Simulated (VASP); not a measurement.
# Si16BC15 (a cell with a defect) in VASP: a series of runs

The runs below take Si16BC15 (a cell with a defect) through electric field gradients, with HSE06.

Program: VASP 6.6.1. These are calculated values, not measurements. Logs are shortened: lines on timing, memory, paths and dates and some standing lists are left out, and cuts for length are marked.

**1. The cell of the first run**

The cell holds a defect, 32 atoms: a = 7.586 Å, b = 7.586 Å, c = 7.586 Å, α = 109.47°, β = 109.47°, γ = 109.47°.

**2. Electric field gradients, HSE06, collinear spin**

Input file POSCAR:

```
Si16BC15
1.0
   -4.3797049987      4.3797049987     -4.3797049987
    4.3797049987      4.3797049987      4.3797049987
    4.3797049987     -4.3797049987     -4.3797049987
Si C B
16 15 1
Direct
   -0.0011441465      0.0019509518      0.7521698789
   -0.0025823770      0.2505141014      0.5010125973
   -0.0001226505      0.5024332688      0.2526391149
    0.0012386455      0.7524266777      0.0028776044
    0.2493537771      0.0005467370      0.4997114489
    0.2410381141      0.2505112635      0.2478607300
    0.2474265870      0.4990918494      0.0007394742
    0.2507464038      0.7500117763      0.7521405181
    0.4993004108     -0.0078219112      0.2477830857
    0.4994790998      0.2506169581     -0.0069681006
    0.4993201129      0.5005271230      0.7496827551
    0.4993246047      0.7486127268      0.5010070493
    0.7479330858     -0.0013897818      0.0007297851
    0.7493423550      0.2505069432      0.7496748844
    0.7576782038      0.5088807942      0.5060370568
    0.7512542698      0.7510626472      0.2526381275
   -0.0059102028     -0.0016809686     -0.0012637816
   -0.0009559877      0.2505234373      0.7516336519
    0.0045449853      0.5035484597      0.5039501761
   -0.0003766425      0.7508108021      0.2519205205
    0.2481094604     -0.0007169767      0.7506770776
    0.2473017929      0.2505138091      0.5038674426
    0.2463056675      0.5026954504      0.2509365280
    0.2471215419      0.7452412270     -0.0012838429
    0.4993282178     -0.0014801110      0.5038430593
    0.4993555882      0.5017960098      0.0018704365
    0.4993357980      0.7502359198      0.7516335655
    0.7515047178     -0.0025124506      0.2509286008
    0.7506323390      0.2505265675      0.0018494640
    0.7512578770      0.5024442940      0.7557323329
    0.7523863489      0.7557700897      0.5039655633
    0.4992453553      0.2504418173      0.2597709998
```

Input file INCAR.step1:

```
SYSTEM = Si16BC15
PREC = Accurate
ENCUT = 520
ISMEAR = -1
SIGMA = 0.01
LREAL = .FALSE.
LASPH = .TRUE.
NELM = 200
ALGO = Normal
ISIF = 2
LWAVE = .TRUE.
LCHARG = .FALSE.
ISPIN = 2
MAGMOM = 0 0 0 0 0 0 0 0 0 0.05 0 0 0 0 0 0 0 0.02 0 0.02 0.05 0.05 0 0 0.05 0.05 0.02 0 0.05 0.05 0 0.19
LORBIT = 11
NUPDOWN = 1.0
GGA = PE
EDIFF = 1E-5
NBANDS = 90
GGA_COMPAT = .FALSE.
```

Input file INCAR.step2:

```
SYSTEM = Si16BC15
PREC = Accurate
ENCUT = 520
EDIFF = 1E-8
ISMEAR = -1
SIGMA = 0.01
LREAL = .FALSE.
LASPH = .TRUE.
NELM = 200
ALGO = Normal
ISIF = 2
LWAVE = .FALSE.
LCHARG = .FALSE.
ISPIN = 2
MAGMOM = 0 0 0 0 0 0 0 0 0 0.05 0 0 0 0 0 0 0 0.02 0 0.02 0.05 0.05 0 0 0.05 0.05 0.02 0 0.05 0.05 0 0.19
LORBIT = 11
NUPDOWN = 1.0
GGA = PE
LHFCALC = .TRUE.
HFSCREEN = 0.2079
PRECFOCK = Fast
LEFG = .TRUE.
ISTART = 1
NBANDS = 90
GGA_COMPAT = .FALSE.
```

Input file KPOINTS:

```
Automatic mesh
0
Gamma
  1 1 1
  0.25 0.25 0.25
```

Potentials or basis: VASP PAW PBE potentials, release 64 (Si, C, B).

The run is started by

```bash
cat potpaw_PBE.64/Si/POTCAR potpaw_PBE.64/C/POTCAR potpaw_PBE.64/B/POTCAR > POTCAR
cp INCAR.step1 INCAR
mpirun -np 1 vasp_std > vasp.out
cp INCAR.step2 INCAR
mpirun -np 1 vasp_std > vasp.out
```

OUTCAR:

```text
SYSTEM = Si16BC15
   PREC = Accurate
   ENCUT = 520
   EDIFF = 1E-8
   ISMEAR = -1
   LREAL = .FALSE.
   LASPH = .TRUE.
   NELM = 200
   ISIF = 2
   ISPIN = 2
   LORBIT = 11
   NUPDOWN = 1.0
   GGA = PE
   LHFCALC = .TRUE.
   HFSCREEN = 0.2079
   PRECFOCK = Fast
   ISTART = 1

 ion  position               nearest neighbor table
   1  0.999  0.002  0.752-  31 1.87  18 1.89  17 1.89  21 1.90  15 3.05   6 3.07   7 3.08  14 3.09
                            13 3.09  16 3.09  12 3.09   2 3.10   4 3.10  10 3.10   5 3.12   8 3.12
   2  0.997  0.251  0.501-  22 1.89  28 1.89  19 1.89  18 1.90  14 3.08   6 3.08  15 3.09   9 3.09
                            16 3.09   8 3.09   1 3.10   7 3.10  13 3.10   3 3.10  11 3.11   5 3.11
   3  1.000  0.502  0.253-  23 1.87  20 1.89  19 1.89  29 1.90   6 3.05  15 3.07  16 3.08   5 3.09
                             7 3.09  12 3.09   8 3.09   4 3.10   2 3.10  10 3.10  14 3.12  13 3.12
   4  0.001  0.752  0.003-  30 1.89  17 1.89  24 1.89  20 1.90   5 3.08  15 3.08   9 3.09   6 3.09
                            13 3.09   7 3.09  16 3.10   3 3.10   1 3.10   8 3.10  11 3.11  14 3.11
   5  0.249  0.001  0.500-  20 1.89  22 1.89  25 1.89  21 1.91  10 3.06   4 3.08  16 3.09   3 3.09
                            11 3.10  14 3.10   6 3.11   2 3.11  12 3.11   9 3.11   1 3.12   8 3.12
   6  0.241  0.251  0.248-  23 1.89  17 1.89  22 1.93  32 1.93   3 3.05  13 3.05   1 3.07   7 3.07
                             2 3.08   4 3.09  12 3.09   5 3.11  11 3.11
   7  0.247  0.499  0.001-  24 1.87  18 1.89  23 1.89  26 1.90   9 3.05   6 3.07   1 3.08  14 3.09
                             3 3.09   8 3.09   4 3.09   2 3.10  12 3.10  10 3.10  11 3.12  16 3.12
   8  0.251  0.750  0.752-  19 1.87  27 1.89  24 1.89  21 1.90  15 3.05   9 3.07  13 3.08  11 3.08
                             3 3.09   2 3.09   7 3.09  12 3.10   4 3.10  10 3.10   5 3.12   1 3.12
   9  0.499  0.992  0.248-  28 1.89  24 1.89  25 1.93  32 1.93  16 3.05   7 3.05   8 3.07  13 3.07
[... 17 lines left out ...]
  19  0.005  0.504  0.504-   8 1.87  15 1.89   3 1.89   2 1.89
  20  1.000  0.751  0.252-  16 1.89   3 1.89   5 1.89   4 1.90
  21  0.248  0.999  0.751-  10 1.89   8 1.90   1 1.90   5 1.91
  22  0.247  0.251  0.504-   2 1.89   5 1.89  11 1.89   6 1.93
[... 8 lines left out ...]
  31  0.752  0.756  0.504-   1 1.87  15 1.89  16 1.89  12 1.89
  32  0.499  0.250  0.260-   6 1.93   9 1.93  15 1.93  10 2.02

  LATTYP: Found a body centered cubic cell.
 ALAT       =     8.7594099974

  Lattice vectors:

 A1 = (  -4.3797049987,   4.3797049987,  -4.3797049987)
 A2 = (   4.3797049987,   4.3797049987,   4.3797049987)
 A3 = (   4.3797049987,  -4.3797049987,  -4.3797049987)

Analysis of symmetry for initial positions (statically):
=====================================================================
 Subroutine PRICEL returns:
 Original cell was already a primitive cell.

 Routine SETGRP: Setting up the symmetry group for a
 body centered cubic supercell.

 Subroutine GETGRP returns: Found  1 space group operations
 (whereof  1 operations were pure point group operations)
 out of a pool of 48 trial point group operations.

The static configuration has the point symmetry C_1 .

Analysis of symmetry for dynamics (positions and initial velocities):
=====================================================================
 Subroutine PRICEL returns:
 Original cell was already a primitive cell.

 Routine SETGRP: Setting up the symmetry group for a
 body centered cubic supercell.

 Subroutine GETGRP returns: Found  1 space group operations
 (whereof  1 operations were pure point group operations)
 out of a pool of 48 trial point group operations.

The dynamic configuration has the point symmetry C_1 .

Analysis of structural, dynamic, and magnetic symmetry:
=====================================================================
 Subroutine PRICEL returns:
 Original cell was already a primitive cell.

 Routine SETGRP: Setting up the symmetry group for a
 body centered cubic supercell.

 Subroutine GETGRP returns: Found  1 space group operations
 (whereof  1 operations were pure point group operations)
 out of a pool of 48 trial point group operations.

The overall configuration has the point symmetry C_1 .

 Subroutine INISYM returns: Found  1 space group operations
 (whereof  1 operations are pure point group operations),
 and found     1 'primitive' translations

----------------------------------------------------------------------------------------

                                     Primitive cell

  volume of cell :     336.0428
[... 180 lines left out ...]

 E-fermi :   7.5721     XC(G=0):  -9.2956

 val. band max:        7.3250488808   @ k =   0.2500   0.2500   0.2500
 cond. band min:       8.4015623860   @ k =   0.2500   0.2500   0.2500
 fundamental gap:      1.0765135052
 Fermi energy:         7.4749979992

 spin component 1

 k-point     1 :       0.2500    0.2500    0.2500
  band No.  band energies     occupation
      1      -8.3715      1.00000
      2      -8.3282      1.00000
      3      -8.3279      1.00000
      4      -7.9417      1.00000
      5      -5.4484      1.00000
      6      -5.4457      1.00000
[... 67 lines left out ...]
     74      12.1754      0.00000
     75      12.1761      0.00000
 Fermi energy:         7.5720818779

 spin component 2

 k-point     1 :       0.2500    0.2500    0.2500
  band No.  band energies     occupation
      1      -8.3126      1.00000
      2      -8.3016      1.00000
      3      -8.3014      1.00000
      4      -7.8773      1.00000
      5      -5.3925      1.00000
      6      -5.3898      1.00000
[... 67 lines left out ...]
     74      12.2158      0.00000
     75      12.2177      0.00000
 [bands above 75 left out]

------------------------ aborting loop because EDIFF is reached ----------------------------------------

  FORCE on cell =-STRESS in cart. coord.  units (eV):
  Direction    XX          YY          ZZ          XY          YZ          ZX
  --------------------------------------------------------------------------------------
  -------------------------------------------------------------------------------------
  Total       -3.2002007     -3.1247136     -3.2323764      2.5408008     -2.5608915      2.6601123
  in kB      -15.2578461    -14.8979405    -15.4112526     12.1139738    -12.2097617     12.6828248
  external PRESSURE =     -15.1890131 kB  Pullay stress =       0.0000000 kB

 VOLUME and BASIS-vectors are now :
 -----------------------------------------------------------------------------
  energy-cutoff  :      520.00
  volume of cell :      336.04
      direct lattice vectors                 reciprocal lattice vectors
    -4.379704999  4.379704999 -4.379704999     0.000000000  0.114162940 -0.114162940
     4.379704999  4.379704999  4.379704999     0.114162940  0.114162940  0.000000000
     4.379704999 -4.379704999 -4.379704999     0.114162940  0.000000000 -0.114162940

 POSITION                                       TOTAL-FORCE (eV/Angst)
 -----------------------------------------------------------------------------------
     -1.07187      1.08896     -7.66043         0.006430     -0.012554      0.019025
     -1.07693      3.27129     -5.46550        -0.004238      0.003483     -0.031858
     -1.07217      5.47319     -3.28514         0.006959      0.016481     -0.011088
      3.30259      3.28823      3.27738        -0.005329     -0.034261      0.004359
      1.09889     -1.09410     -3.27829         0.011349     -0.008459     -0.011654
      1.12705      1.06728     -1.04407         0.100041     -0.104534      0.135760
[... 24 lines left out ...]
      2.22204      4.39806     -2.19240        -0.024779     -0.007206     -0.010258
      0.04803      2.14569     -2.22741         0.130356     -0.124871     -0.129425
 -----------------------------------------------------------------------------------
    total drift:                                0.000163     -0.000110     -0.000097

  FREE ENERGIE OF THE ION-ELECTRON SYSTEM (eV)
  ---------------------------------------------------
  free  energy   TOTEN  =      -271.5834501471 eV

  energy  without entropy=     -271.5834501470  energy(sigma->0) =     -271.58345015

 Electric field gradients (V/A^2)
---------------------------------------------------------------------
 ion       V_xx      V_yy      V_zz      V_xy      V_xz      V_yz
---------------------------------------------------------------------
   1       0.746     0.217    -0.963    -3.173     3.246    -0.185
   2       0.754     0.754    -1.508    -3.665    -0.589     0.614
   3       0.728    -0.955     0.227     3.322    -3.248    -0.102
   4       0.750    -1.506     0.756    -0.546    -3.873     0.521
   5       0.477    -0.966     0.489    -5.090    -6.713     5.084
   6       2.217     2.217    -4.435     9.423   -21.678    21.643
[... 24 lines left out ...]
  31      -0.880    -1.048     1.928    -2.555     0.309    -0.030
  32       0.050    -0.213     0.164   -11.829   -12.064    11.897
---------------------------------------------------------------------

 Electric field gradients after diagonalization (V/A^2)
 (convention: |V_zz| > |V_xx| > |V_yy|)
----------------------------------------------------------------------
 ion       V_xx      V_yy      V_zz     asymmetry (V_yy - V_xx)/ V_zz
----------------------------------------------------------------------
   1      -4.343    -0.522     4.865       0.785
   2      -2.911    -1.628     4.538       0.283
   3      -4.495    -0.434     4.929       0.824
   4      -3.120    -1.598     4.718       0.323
   5      -6.230    -5.156    11.386       0.094
   6      24.844    11.640   -36.484       0.362
[... 24 lines left out ...]
  31       2.061     1.467    -3.528       0.168
  32     -11.958   -11.904    23.861       0.002
----------------------------------------------------------------------

           NMR quadrupolar parameters

 Cq : quadrupolar parameter    Cq=e*Q*V_zz/h
 eta: asymmetry parameters     (V_yy - V_xx)/ V_zz
 Q  : nuclear electric quadrupole moment in mb (millibarn)
----------------------------------------------------------------------
 ion       Cq(MHz)       eta       Q (mb)
----------------------------------------------------------------------
   1       0.012       0.785       1.000
   2       0.011       0.283       1.000
   3       0.012       0.824       1.000
   4       0.011       0.323       1.000
   5       0.028       0.094       1.000
   6      -0.088       0.362       1.000
[... 24 lines left out ...]
  31      -0.009       0.168       1.000
  32       0.058       0.002       1.000
----------------------------------------------------------------------

 total charge

# of ion       s       p       d       tot
------------------------------------------
    1        0.713   0.988   0.000   1.701
    2        0.712   0.981   0.000   1.693
    3        0.713   0.989   0.000   1.701
    4        0.712   0.980   0.000   1.693
    5        0.714   0.977   0.000   1.691
    6        0.725   1.008   0.000   1.734
[... 24 lines left out ...]
   31        0.832   1.719   0.000   2.551
   32        0.723   1.405   0.000   2.128
--------------------------------------------------
tot         24.667  42.844   0.000  67.512

 magnetization (x)

# of ion       s       p       d       tot
------------------------------------------
    1       -0.001  -0.000   0.000  -0.001
    2       -0.000   0.002   0.000   0.002
    3       -0.001  -0.001   0.000  -0.001
    4       -0.000   0.002   0.000   0.002
    5       -0.001   0.007   0.000   0.006
    6       -0.002   0.003   0.000   0.002
[... 24 lines left out ...]
   31       -0.000   0.002   0.000   0.002
   32        0.010   0.189   0.000   0.199
--------------------------------------------------
tot          0.020   0.581   0.000   0.601
```

Wall time 40 min (1 thread of Intel Xeon 8259CL, shared host); peak memory 0.74 GiB.

Results:

```
Free energy                                           : -271.5835 eV
Pressure                                              : -1.5 GPa
Largest force                                         : 0.420 eV/Å
Net moment                                            : 1.00 μB per cell
Site moments                                          : Si -0.00, +0.00, +0.01, +0.09 (each value once); C +0.00, +0.01, +0.04 (each value once); B +0.20 μB
Largest electric field gradient by atom               : Si +4.9, +4.5, +4.7, +11.4, -36.5, -36.3, +25.7, +11.3, +4.6, +11.2, -36.0 (each value once); C -3.5, -3.6, +6.0, +5.7, +5.9, +5.8 (each value once); B +23.9 V/Å²
Valence electrons inside the program's atomic spheres : Si 1.70, 1.69, 1.73 (each value once); C 2.55, 2.53 (each value once); B 2.13
```

Forces on the atoms (eV/Å):
```
Si   0.006 -0.013  0.019
Si  -0.004  0.003 -0.032
Si   0.007  0.016 -0.011
Si  -0.005 -0.034  0.004
Si   0.011 -0.008 -0.012
Si   0.100 -0.105  0.136
Si   0.012 -0.006  0.018
Si  -0.017 -0.013 -0.007
Si  -0.134 -0.103 -0.101
Si  -0.243  0.241  0.243
Si   0.006 -0.013 -0.011
Si   0.031  0.005  0.004
Si  -0.017 -0.007 -0.013
Si   0.011 -0.011 -0.007
Si   0.100  0.131 -0.100
Si   0.012  0.016 -0.007
C    0.011  0.026 -0.008
C    0.002 -0.004 -0.003
C    0.010 -0.004  0.024
C    0.002 -0.002 -0.003
C    0.064  0.008 -0.064
C   -0.057  0.060  0.008
C   -0.025 -0.010 -0.008
C    0.008  0.026 -0.011
C   -0.009  0.058  0.058
C   -0.005 -0.064 -0.064
C    0.002 -0.004 -0.003
C    0.007 -0.009  0.026
C    0.065 -0.063  0.006
C   -0.056  0.011  0.057
C   -0.025 -0.007 -0.010
B    0.130 -0.125 -0.129
```

Electric field gradients, principal values (V/Å²):
```csv
atom,least,middle,greatest (by size)
1 Si,-0.522,-4.343,4.865
2 Si,-1.628,-2.911,4.538
3 Si,-0.434,-4.495,4.929
4 Si,-1.598,-3.120,4.718
5 Si,-5.156,-6.230,11.386
6 Si,11.640,24.844,-36.484
7 Si,-0.493,-4.421,4.913
8 Si,-0.510,-4.354,4.865
9 Si,11.493,24.847,-36.340
10 Si,-12.706,-12.985,25.691
11 Si,-5.173,-6.104,11.277
12 Si,-1.617,-2.953,4.570
13 Si,-0.454,-4.462,4.916
14 Si,-5.178,-6.072,11.250
15 Si,11.159,24.817,-35.976
16 Si,-0.449,-4.471,4.920
17 C,1.472,2.067,-3.540
18 C,1.000,2.508,-3.508
19 C,1.470,2.051,-3.521
20 C,0.940,2.613,-3.552
21 C,-2.546,-3.435,5.981
22 C,-2.659,-3.053,5.712
23 C,1.478,2.052,-3.530
24 C,1.474,2.071,-3.545
25 C,-2.693,-3.048,5.740
26 C,-2.533,-3.368,5.901
27 C,0.978,2.540,-3.518
28 C,1.481,2.048,-3.529
29 C,-2.528,-3.342,5.870
30 C,-2.768,-3.039,5.807
31 C,1.467,2.061,-3.528
32 B,-11.904,-11.958,23.861
```

Caveat: the k points lie up to 1.01 Å⁻¹ apart, too coarse for converged energies, forces and pressures; without QUAD_EFG the Cq values of the log hold for a quadrupole moment of 1 mb, not for the nuclei; the PAW data sets were made with another functional, which shifts forces and pressure a little; the total moment is fixed, so each spin has its own Fermi level and the state may be an excited one.

[end of part 1 of 2]
